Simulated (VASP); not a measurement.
# AlSi16C15 (a cell with a defect) in VASP: further runs

The runs below take AlSi16C15 (a cell with a defect) through relaxation of the atoms, with PBE.

Everything below comes from runs of VASP 6.6.1. Logs are shortened: lines on timing, memory, paths and dates and some standing lists are left out, and cuts for length are marked.

## (1) The cell of the first run

The cell holds a defect, 32 atoms: a = 6.188 Å, b = 6.188 Å, c = 10.129 Å, α = 90.00°, β = 90.00°, γ = 120.00°.

## (2) Relaxation of the atoms, PBE

Contents of INCAR:

```
SYSTEM = AlSi16C15
PREC = Accurate
ENCUT = 520
EDIFF = 1E-7
ISMEAR = 0
SIGMA = 0.01
LREAL = Auto
LASPH = .True.
NELM = 120
ALGO = Normal
ISIF = 2
LWAVE = .False.
LCHARG = .False.
GGA = PE
IBRION = 2
NSW = 100
EDIFFG = -0.03
NELECT = 128.0
GGA_COMPAT = .False.
NELMIN = 4
```

Contents of KPOINTS:

```
Automatic mesh
0
Gamma
  1 1 1
  0.25 0.25 0.25
```

Contents of POSCAR:

```
AlSi16C15
1.0
    6.1879230300      0.0000000600      0.0000000000
   -3.0939615600      5.3588985100      0.0000000000
    0.0000000000      0.0000000000     10.1287833600
Si C Al
16 15 1
Direct
    0.3333333300      0.1666666700      0.9378448600
    0.1666666700      0.3333333300      0.4378448600
    0.0000000000      0.0000000000      0.6879001300
    0.0000000000      0.0000000000      0.1879001300
    0.3333333300      0.6666666700      0.9378448600
    0.1666666700      0.8333333300      0.4378448600
    0.0000000000      0.5000000000      0.6879001300
    0.0000000000      0.5000000000      0.1879001300
    0.8333333300      0.1666666700      0.9378448600
    0.6666666700      0.3333333300      0.4378448600
    0.5000000000      0.0000000000      0.6879001300
    0.5000000000      0.0000000000      0.1879001300
    0.8333333300      0.6666666700      0.9378448600
    0.6666666700      0.8333333300      0.4378448600
    0.5000000000      0.5000000000      0.6879001300
    0.5000000000      0.5000000000      0.1879001300
    0.3333333300      0.1666666700      0.7498071200
    0.1666666700      0.3333333300      0.2498071200
    0.0000000000      0.0000000000      0.5004468900
    0.0000000000      0.0000000000      0.0004468900
    0.3333333300      0.6666666700      0.7498071200
    0.1666666700      0.8333333300      0.2498071200
    0.0000000000      0.5000000000      0.5004468900
    0.0000000000      0.5000000000      0.0004468900
    0.8333333300      0.1666666700      0.7498071200
    0.6666666700      0.3333333300      0.2498071200
    0.5000000000      0.0000000000      0.5004468900
    0.5000000000      0.0000000000      0.0004468900
    0.6666666700      0.8333333300      0.2498071200
    0.5000000000      0.5000000000      0.5004468900
    0.5000000000      0.5000000000      0.0004468900
    0.8333333300      0.6666666700      0.7498071200
```

Potentials or basis: VASP PAW PBE potentials, release 64 (Si, C, Al).

Run with:

```bash
> cat potpaw_PBE.64/Si/POTCAR potpaw_PBE.64/C/POTCAR potpaw_PBE.64/Al/POTCAR > POTCAR
> mpirun -np 1 vasp_std > vasp.out
```

OUTCAR:

```text
SYSTEM = AlSi16C15
   PREC = Accurate
   ENCUT = 520
   EDIFF = 1E-7
   ISMEAR = 0
   LREAL = Auto
   LASPH = .True.
   NELM = 120
   ISIF = 2
   GGA = PE
   IBRION = 2
   NSW = 100
   EDIFFG = -0.03
   NELECT = 128.0
   NELMIN = 4

 ion  position               nearest neighbor table
   1  0.333  0.167  0.938-  31 1.90  20 1.90  28 1.90  17 1.90   5 3.09   5 3.09   9 3.09   9 3.09
                            13 3.09  13 3.09  15 3.10   3 3.10  11 3.10  16 3.10   4 3.10  12 3.10
   2  0.167  0.333  0.438-  19 1.90  30 1.90  23 1.90  18 1.90   6 3.09   6 3.09  10 3.09  10 3.09
                            14 3.09  14 3.09   4 3.10  16 3.10   8 3.10   3 3.10  15 3.10   7 3.10
   3  0.000  0.000  0.688-  32 1.89  17 1.89  25 1.89  19 1.90   7 3.09   7 3.09  11 3.09  11 3.09
                            15 3.09  15 3.09  13 3.10   1 3.10   9 3.10   2 3.10  14 3.10   6 3.10
   4  0.000  0.000  0.188-  18 1.89  29 1.89  22 1.89  20 1.90   8 3.09   8 3.09  12 3.09  12 3.09
                            16 3.09  16 3.09   2 3.10  14 3.10   6 3.10  13 3.10   1 3.10   9 3.10
   5  0.333  0.667  0.938-  28 1.90  24 1.90  31 1.90  21 1.90   1 3.09   1 3.09  13 3.09  13 3.09
                             9 3.09   9 3.09  11 3.10   7 3.10  15 3.10  12 3.10   8 3.10  16 3.10
   6  0.167  0.833  0.438-  23 1.90  27 1.90  19 1.90  22 1.90   2 3.09   2 3.09  14 3.09  14 3.09
                            10 3.09  10 3.09   8 3.10  12 3.10   4 3.10   7 3.10  11 3.10   3 3.10
   7  0.000  0.500  0.688-  25 1.89  21 1.89  32 1.89  23 1.90   3 3.09   3 3.09  15 3.09  15 3.09
                            11 3.09  11 3.09   9 3.10   5 3.10  13 3.10   6 3.10  10 3.10   2 3.10
   8  0.000  0.500  0.188-  22 1.89  26 1.89  18 1.89  24 1.90   4 3.09   4 3.09  16 3.09  16 3.09
                            12 3.09  12 3.09   6 3.10  10 3.10   2 3.10   9 3.10   5 3.10  13 3.10
   9  0.833  0.167  0.938-  24 1.90  28 1.90  20 1.90  25 1.90  13 3.09  13 3.09   1 3.09   1 3.09
[... 17 lines left out ...]
  19  0.000  0.000  0.500-   2 1.90  14 1.90   6 1.90   3 1.90
  20  0.000  0.000  0.000-  13 1.90   1 1.90   9 1.90   4 1.90
  21  0.333  0.667  0.750-  11 1.89   7 1.89  15 1.89   5 1.90
  22  0.167  0.833  0.250-   8 1.89  12 1.89   4 1.89   6 1.90
[... 8 lines left out ...]
  31  0.500  0.500  0.000-   1 1.90  13 1.90   5 1.90  16 1.90
  32  0.833  0.667  0.750-   3 1.89  15 1.89   7 1.89  13 1.90

  LATTYP: Found a hexagonal cell.
 ALAT       =     6.1879230300
 C/A-ratio  =     1.6368631786

  Lattice vectors:

 A1 = (   6.1879230300,   0.0000000600,   0.0000000000)
 A2 = (  -3.0939615600,   5.3588985100,   0.0000000000)
 A3 = (   0.0000000000,   0.0000000000,  10.1287833600)

Analysis of symmetry for initial positions (statically):
=====================================================================
 Subroutine PRICEL returns:
 Original cell was already a primitive cell.

 Routine SETGRP: Setting up the symmetry group for a
 hexagonal supercell.

 Subroutine GETGRP returns: Found  6 space group operations
 (whereof  2 operations were pure point group operations)
 out of a pool of 24 trial point group operations.

The static configuration has the point symmetry C_1h.
 The point group associated with its full space group is C_3v.

Analysis of symmetry for dynamics (positions and initial velocities):
=====================================================================
 Subroutine PRICEL returns:
 Original cell was already a primitive cell.

 Routine SETGRP: Setting up the symmetry group for a
 hexagonal supercell.

 Subroutine GETGRP returns: Found  6 space group operations
 (whereof  2 operations were pure point group operations)
 out of a pool of 24 trial point group operations.

The dynamic configuration has the point symmetry C_1h.
 The point group associated with its full space group is C_3v.

 Subroutine INISYM returns: Found  6 space group operations
 (whereof  2 operations are pure point group operations),
 and found     1 'primitive' translations

----------------------------------------------------------------------------------------

                                     Primitive cell

  volume of cell :     335.8750

  direct lattice vectors                    reciprocal lattice vectors
     6.187923030  0.000000060  0.000000000     0.161605112  0.093302757  0.000000000
    -3.093961560  5.358898510  0.000000000    -0.000000002  0.186605511  0.000000000
[... 128 lines left out ...]
   ISYM   =      2    0-nonsym 1-usesym 2-fastsym
   POTIM  = 0.5000    time-step for ionic-motion
   TEBEG  =    0.0;   TEEND  =   0.0 temperature during run
   PSTRESS=    0.0 pullay stress
   NELECT =     128.0000    total number of electrons
   NUPDOWN=      -1.0000    fix difference up-down
   EMIN   =  10.00;   EMAX   =-10.00  energy-range for DOS
   EFERMI =   0.00;   METHOD = LEGACY
   ISMEAR =     0;   SIGMA  =   0.01  broadening in eV -4-tet -1-fermi 0-gaus
   EFERMI_NEDOS =   21; number of points for ismear=-14 and -15
   IALGO  =     38    algorithm
   IMIX   =      4    mixing-type and parameters
     AMIX     =   0.40;   BMIX     =  1.00
     AMIX_MAG =   1.60;   BMIX_MAG =  1.00
  volume/ion in A,a.u.               =      10.50        70.83
  Fermi-wavevector in a.u.,A,eV,Ry     =   1.186913  2.242940 19.167379  1.408763
  Thomas-Fermi vector in A             =   2.323076
   LORBIT       =      0    0 simple, 1 ext, 2 COOP (PROOUT), +10 PAW based schemes
   GGA     = PE    functional components
   LHFCALC =     F    Hartree Fock is set to
   AEXX    =    0.0000 exact exchange contribution
   IVDW    =     0    specifies the selected vdW correction
   LEPSILON=     F    determine dielectric tensor
   LRPA    =     F    only Hartree local field effects (RPA)
 conjugate gradient relaxation of ions
 non-spin polarized calculation
 Gauss-broadening in eV      SIGMA  =   0.01
  energy-cutoff  :      520.00
  volume of cell :      335.88
 maximum number of plane-waves:      9024
 NGX is ok and might be reduce to    48
   NGX = 23   NGY = 23   NGZ = 37

--------------------------------------- Ionic step        1  -------------------------------------------

 number of electron     128.0000005 magnetization

 Free energy of the ion-electron system (eV)
  ---------------------------------------------------
  ext. energy  EPLUGINS =         0.00000000
  ---------------------------------------------------
  free energy    TOTEN  =      -219.45004372 eV

  energy without entropy =     -219.45004372  energy(sigma->0) =     -219.45004372

------------------------ aborting loop because EDIFF is reached ----------------------------------------

  FORCE on cell =-STRESS in cart. coord.  units (eV):
  Direction    XX          YY          ZZ          XY          YZ          ZX
  --------------------------------------------------------------------------------------
  -------------------------------------------------------------------------------------
  Total       40.0920032     40.0920032     52.9219471      0.0000001      0.0000000      0.0000000
  in kB      191.2452330    191.2452330    252.4461066      0.0000002      0.0000000      0.0000000
  external PRESSURE =     211.6455242 kB  Pullay stress =       0.0000000 kB
[... 53 lines left out ...]
--------------------------------------- Ionic step        2  -------------------------------------------

 number of electron     128.0000001 magnetization

 E-fermi :  10.4364     XC(G=0): -11.3932

 val. band max:       10.3272613225   @ k =   0.2500   0.2500   0.2500
 cond. band min:      10.6332113029   @ k =   0.2500   0.2500   0.2500
 fundamental gap:      0.3059499803
 Fermi energy:        10.4363540063

 k-point     1 :       0.2500    0.2500    0.2500
  band No.  band energies     occupation
      1      -6.8419      2.00000
      2      -6.2129      2.00000
      3      -5.6987      2.00000
      4      -5.4564      2.00000
      5      -5.1214      2.00000
      6      -5.0041      2.00000
[... 68 lines left out ...]
     75      13.6190      0.00000
     76      13.6934      0.00000
 [bands above 76 left out]

------------------------ aborting loop because EDIFF is reached ----------------------------------------

  FORCE on cell =-STRESS in cart. coord.  units (eV):
  Direction    XX          YY          ZZ          XY          YZ          ZX
  --------------------------------------------------------------------------------------
  -------------------------------------------------------------------------------------
  Total       29.3949828     29.3949828     47.8961748      0.0000000      0.0000000      0.0000000
  in kB      140.2187443    140.2187443    228.4723733      0.0000002      0.0000000      0.0000000
  external PRESSURE =     169.6366206 kB  Pullay stress =       0.0000000 kB
[... 113 lines left out ...]
  FREE ENERGIE OF THE ION-ELECTRON SYSTEM (eV)
  ---------------------------------------------------
  free  energy   TOTEN  =      -223.4605220612 eV

  energy  without entropy=     -223.4605220612  energy(sigma->0) =     -223.46052206

[... ionic steps 4 to 17 ...]

--------------------------------------- Ionic step       18  -------------------------------------------

 number of electron     127.9999999 magnetization

------------------------ aborting loop because EDIFF is reached ----------------------------------------
[... 127 lines left out ...]
--------------------------------------- Ionic step       20  -------------------------------------------

 number of electron     127.9999999 magnetization

 Free energy of the ion-electron system (eV)
  ---------------------------------------------------
  ext. energy  EPLUGINS =         0.00000000
  ---------------------------------------------------
  free energy    TOTEN  =      -224.01164692 eV

  energy without entropy =     -224.01164692  energy(sigma->0) =     -224.01164692

 E-fermi :   9.7600     XC(G=0): -11.3980

 val. band max:        9.6897422503   @ k =   0.2500   0.2500   0.2500
 cond. band min:      11.4810217244   @ k =   0.2500   0.2500   0.2500
 fundamental gap:      1.7912794741
 Fermi energy:         9.7599978982

 k-point     1 :       0.2500    0.2500    0.2500
  band No.  band energies     occupation
      1      -6.5615      2.00000
      2      -5.8721      2.00000
      3      -5.6090      2.00000
      4      -5.4598      2.00000
      5      -4.9801      2.00000
      6      -4.8387      2.00000
[... 68 lines left out ...]
     75      13.5933      0.00000
     76      13.7253      0.00000
 [bands above 76 left out]

------------------------ aborting loop because EDIFF is reached ----------------------------------------

  FORCE on cell =-STRESS in cart. coord.  units (eV):
  Direction    XX          YY          ZZ          XY          YZ          ZX
  --------------------------------------------------------------------------------------
  -------------------------------------------------------------------------------------
  Total       29.5385489     29.5385489     48.0473221      0.0000000     -0.0000000      0.0000000
  in kB      140.9035771    140.9035770    229.1933696      0.0000002     -0.0000000      0.0000000
  external PRESSURE =     170.3335079 kB  Pullay stress =       0.0000000 kB
[... 47 lines left out ...]
  FREE ENERGIE OF THE ION-ELECTRON SYSTEM (eV)
  ---------------------------------------------------
  free  energy   TOTEN  =      -224.0116469235 eV

  energy  without entropy=     -224.0116469235  energy(sigma->0) =     -224.01164692

 reached required accuracy - stopping structural energy minimisation
```

Wall time 22 min (1 thread of Oxide Virtual Turin-like, shared host); peak memory 0.45 GiB.

Results:

```yaml
Free_energy: -224.0116 eV
Energy_gained_by_relaxing: 142.6 meV/atom
Ionic_steps: 20
Largest_force_after_relaxing: 0.017 eV/Å
```

Forces on the atoms (eV/Å):
```
Si   0.000  0.000 -0.005
Si   0.000  0.000  0.009
Si   0.000 -0.005 -0.003
Si   0.000  0.002 -0.004
Si   0.000  0.000 -0.005
Si  -0.003 -0.002  0.001
Si  -0.004  0.003 -0.003
Si   0.001 -0.001 -0.004
Si   0.000  0.000 -0.005
Si   0.000  0.004  0.001
Si   0.000  0.000  0.006
Si   0.000  0.000  0.017
Si   0.000  0.000 -0.002
Si   0.003 -0.002  0.001
Si   0.004  0.003 -0.003
Si  -0.001 -0.001 -0.004
C   -0.002  0.001 -0.001
C    0.000  0.000  0.002
C    0.000 -0.004  0.001
C    0.000 -0.003 -0.002
C    0.000 -0.003 -0.001
C   -0.008 -0.004 -0.001
C   -0.003  0.002  0.001
C   -0.003  0.002 -0.002
C    0.002  0.001 -0.001
C    0.000  0.009 -0.001
C    0.000  0.000 -0.008
C    0.000  0.000  0.014
C    0.008 -0.004 -0.001
C    0.003  0.002  0.001
C    0.003  0.002 -0.002
Al   0.000  0.000  0.007
```

The path:
| step | energy change (eV) | largest force (eV/Å) | pressure (GPa) |
| --- | --- | --- | --- |
| 1 | 0.0000 | 9.8221 | 21.16 |
| 2 | -1.4900 | 4.2607 | 16.96 |
| 3 | -4.0105 | 1.5609 | 17.49 |
| 4 | -4.4270 | 0.9472 | 17.17 |
| 5 | -4.4271 | 0.9380 | 17.17 |
| 6 | -4.5043 | 0.5027 | 17.09 |
| 7 | -4.5045 | 0.4739 | 17.09 |
| 8 | -4.5456 | 0.1916 | 17.06 |
| 9 | -4.5463 | 0.2169 | 17.07 |
| 10 | -4.5522 | 0.2641 | 17.06 |
| 11 | -4.5522 | 0.2294 | 17.06 |
| 12 | -4.5561 | 0.1361 | 17.05 |
| 13 | -4.5567 | 0.2144 | 17.04 |
| 14 | -4.5592 | 0.0745 | 17.04 |
| 15 | -4.5596 | 0.0885 | 17.04 |
| 16 | -4.5605 | 0.0672 | 17.04 |
| 17 | -4.5607 | 0.0636 | 17.03 |
| 18 | -4.5613 | 0.0315 | 17.03 |
| 19 | -4.5615 | 0.0338 | 17.04 |
| 20 | -4.5616 | 0.0172 | 17.03 |

Final structure:
```xyz
32
Lattice="6.1879 0.0000 0.0000 -3.0940 5.3589 0.0000 0.0000 0.0000 10.1288" Properties=species:S:1:pos:R:3 pbc="T T T"
Si    1.5335    0.9010    9.4886
Si    0.0000    1.7863    4.3381
Si    0.0000    0.1700    6.8384
Si    0.0000    0.0248    1.9368
Si    0.0000    3.5570    9.4886
Si   -1.5435    4.4677    4.4304
Si   -1.3998    2.5945    6.8384
Si   -1.5255    2.6671    1.9368
Si    4.6545    0.9010    9.4886
Si    3.0940    1.7823    4.4304
Si    3.0940    0.0000    6.9892
Si    3.0940    0.0000    1.8793
Si    3.0940    3.5726    9.8399
Si    1.5435    4.4677    4.4304
Si    1.3998    2.5945    6.8384
Si    1.5255    2.6671    1.9368
C     1.5433    0.8953    7.5980
C     0.0000    1.7863    2.5298
C     0.0000    0.0433    4.9699
C     0.0000    0.0606    0.0975
C     0.0000    3.5683    7.5980
C    -1.5391    4.4703    2.5352
C    -1.5094    2.6578    4.9699
C    -1.4945    2.6491    0.0975
C     4.6446    0.8953    7.5980
C     3.0940    1.7771    2.5352
C     3.0940    0.0000    5.0833
C     3.0940    0.0000   10.1156
C     1.5391    4.4703    2.5352
C     1.5094    2.6578    4.9699
C     1.4945    2.6491    0.0975
Al    3.0940    3.5726    7.6819
```

Caveat: the k points lie up to 1.17 Å⁻¹ apart, too coarse for converged energies, forces and pressures; the cell carries a net charge on a neutralising background, which shifts energy and pressure; the cell is charged against a uniform background, so pressure and absolute levels hang on convention.

[end of part 1 of 2]
